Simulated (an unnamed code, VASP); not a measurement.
# Cross-check of HfO2 between VASP and the unnamed code, part 2 of 2

One calculation is typed for both programs; each brings its own data sets and cutoff. How far apart do they land? The cell is taken from a series of VASP runs on this material, whose earlier steps may have relaxed, scaled or displaced it; both programs get it as it stands.

VASP 6.6.1 and the unnamed code.

So far: The structure; the unnamed code: relaxation of cell and atoms, PBEsol; VASP: relaxation of cell and atoms, PBEsol.

## (3) VASP: relaxation of cell and atoms, PBEsol (continued)

Level of this step: PBEsol; plane waves and PAW (Hf_pv, O) (VASP).

Numbers of over 12 decimals in the logs are rounded to 6 here.

OUTCAR, selected parts (step 3):

```text
ion  position               nearest neighbor table
   1  0.000  0.000  0.000-   2 2.17   2 2.17   2 2.17   2 2.17   3 2.17   3 2.17   3 2.17   3 2.17

  LATTYP: Found a face centered cubic cell.
 ALAT       =     5.0190219020

 Subroutine GETGRP returns: Found 48 space group operations
 (whereof 48 operations were pure point group operations)

The static configuration has the point symmetry O_h .

 Found     29 irreducible k-points:

   k-points           NKPTS =     29   k-points in BZ     NKDIM =     29   number of bands    NBANDS=     17

   dimension x,y,z NGX =    28 NGY =   28 NGZ =   28
   dimension x,y,z NGXF=    56 NGYF=   56 NGZF=   56

   ENCUT  =  560.0 eV  41.16 Ry    6.42 a.u.   6.85  6.85  6.85*2*pi/ulx,y,z

   NELECT =      22.0000    total number of electrons

 k-points in reciprocal lattice and weights: Automatic mesh
   0.00000000  0.00000000  0.00000000       0.002
   0.12500000  0.00000000  0.00000000       0.016
   0.25000000  0.00000000  0.00000000       0.016
   0.37500000  0.00000000  0.00000000       0.016
   0.50000000  0.00000000  0.00000000       0.008
   0.12500000  0.12500000  0.00000000       0.012
   0.25000000  0.12500000  0.00000000       0.047
   0.37500000  0.12500000  0.00000000       0.047
   0.50000000  0.12500000  0.00000000       0.047
[...]
-0.37500000  0.50000000  0.12500000       0.023
  -0.25000000  0.50000000  0.25000000       0.012

 average (electrostatic) potential at core
       1 -36.6937       2 -69.3541       3 -69.3541

 E-fermi :   4.5546

 k-point     1 :       0.0000    0.0000    0.0000
  band No.  band energies     occupation
    ...
      7      -1.1989      2.00000
      8      -1.1989      2.00000
      9       3.7590      2.00000
     10       3.7590      2.00000
     11       3.7590      2.00000
     12       8.2374      0.00000
     13       8.2374      0.00000
     14      10.2749      0.00000
     15      15.1897      0.00000
     16      15.1897      0.00000
    ...

 k-point     2 :       0.1250    0.0000    0.0000
  band No.  band energies     occupation
    ...
      7      -1.0414      2.00000
      8      -0.7528      2.00000
      9       3.2901      2.00000
     10       3.4544      2.00000
     11       3.4544      2.00000
     12       8.5551      0.00000
     13       8.5551      0.00000
     14      10.8895      0.00000
     15      14.4217      0.00000
     16      14.8978      0.00000
    ...

 k-point     3 :       0.2500    0.0000    0.0000
  band No.  band energies     occupation
    ...
      7      -0.6543      2.00000
      8       0.2742      2.00000
      9       2.3635      2.00000
     10       2.9109      2.00000
     11       2.9109      2.00000
     12       9.0245      0.00000
     13       9.0245      0.00000
     14      11.4954      0.00000
     15      13.8630      0.00000
     16      14.3868      0.00000
    ...

  Total        0.0005801      0.0005801      0.0005801     -0.0000000      0.0000000     -0.0000000
  in kB        0.0293926      0.0293926      0.0293926     -0.0000000      0.0000000     -0.0000000
  external PRESSURE =       0.0293926 kB  Pullay stress =       0.0000000 kB

  energy-cutoff  :      560.00
  volume of cell :       31.62
      direct lattice vectors                 reciprocal lattice vectors
     0.000000000  2.509860696  2.509860696    -0.199214244  0.199214244  0.199214244
     2.509860696  0.000000000  2.509860696     0.199214244 -0.199214244  0.199214244
     2.509860696  2.509860696  0.000000000     0.199214244  0.199214244 -0.199214244

 POSITION                                       TOTAL-FORCE (eV/Angst)
 -----------------------------------------------------------------------------------
      0.00000      0.00000      0.00000         0.000000      0.000000     -0.000000
      3.76479      3.76479      3.76479        -0.000000     -0.000000     -0.000000
      1.25493      1.25493      1.25493         0.000000      0.000000      0.000000
 -----------------------------------------------------------------------------------
    total drift:                                0.000000      0.000000      0.000000

  FREE ENERGIE OF THE ION-ELECTRON SYSTEM (eV)
  ---------------------------------------------------
  free  energy   TOTEN  =       -31.6386968265 eV

  energy  without entropy=      -31.6386968265  energy(sigma->0) =      -31.63869683

 reached required accuracy - stopping structural energy minimisation

 total charge
# of ion       s       p       d       tot
------------------------------------------
    1        0.304   6.620   1.429   8.353
    2        1.555   3.551   0.000   5.106
    3        1.555   3.551   0.000   5.106
--------------------------------------------------
tot          3.414  13.721   1.429  18.564

[... 3 further parts left out ...]
```

CONTCAR:

```
HfO2
   1.00000000000000
     0.0000000000000000    2.5098606959125620    2.5098606959125620
     2.5098606959125620    0.0000000000000000    2.5098606959125620
     2.5098606959125620    2.5098606959125620    0.0000000000000000
  Hf              O
     1     2
Direct
     0.0000000000000000    0.0000000000000000    0.0000000000000000
     0.7500000000000000    0.7500000000000000    0.7500000000000000
     0.2500000000000000    0.2500000000000000    0.2500000000000000
```

Harder data sets than Hf_pv exist (the GW ones), and pressures, volumes and forces can shift noticeably with them.

## (4) Comparison

Known differences besides the potentials themselves: both relaxations stop at a tolerance, which leaves soft axes loose, and VASP keeps its plane-wave basis; the data sets hold 38 valence electrons in the unnamed code (default PAW (the set named soft_2) files) and 22 in VASP; the cutoff is 420 eV in the unnamed code and 560 eV in VASP; the unnamed code makes its cores anew for this functional, VASP keeps those of its PBE data sets; the unnamed code adds a Pulay correction to the stress that steers its cell, VASP none. Total energies have different zeros and are not compared.

The two programs side by side:

```
                                         quantity  unnamed  VASP  difference
                                      volume (Å³)   32.08  31.62     +1.44 %
edge a after relaxation, in the typed setting (Å)   3.567  3.550     +0.48 %
```

The walks stopped with 0.01 GPa left in the unnamed code and 0.00 GPa in VASP; each walk ends within a tolerance, so the volume difference is uncertain by about these residues over the bulk modulus, most in soft cells.

A further unnamed-code single point at VASP's end cell gives 3.91 GPa where VASP has 0.00 GPa.

## (5) Results

```json
{
  "difference in volume (relaxation of cell and atoms, PBEsol)": "1.4 %"
}
```

**Reading.** The difference in volume is 1.4 % (relaxation of cell and atoms, PBEsol), beyond the 1.2 % picked in this series as the mark of a large difference, as far as the stopping tolerances let one tell. A pressure difference of 3.90 GPa at VASP's end cell goes with 1.4 % of volume. How closely two codes agree says nothing of how well the functional describes the real material.

[Lines on the potential files, build, host, timing and source positions are cut from VASP's logs without a mark.]

[Logs are printed without paths, hosts, clocks, repeated set-up lines and the standing remarks that a program may print on its own settings, such as how far it seeks lower states.]

[Hosts, paths, dates, database ids (printed as entryN), source tags and the programs' standing remarks are cut or masked in the printed files.]
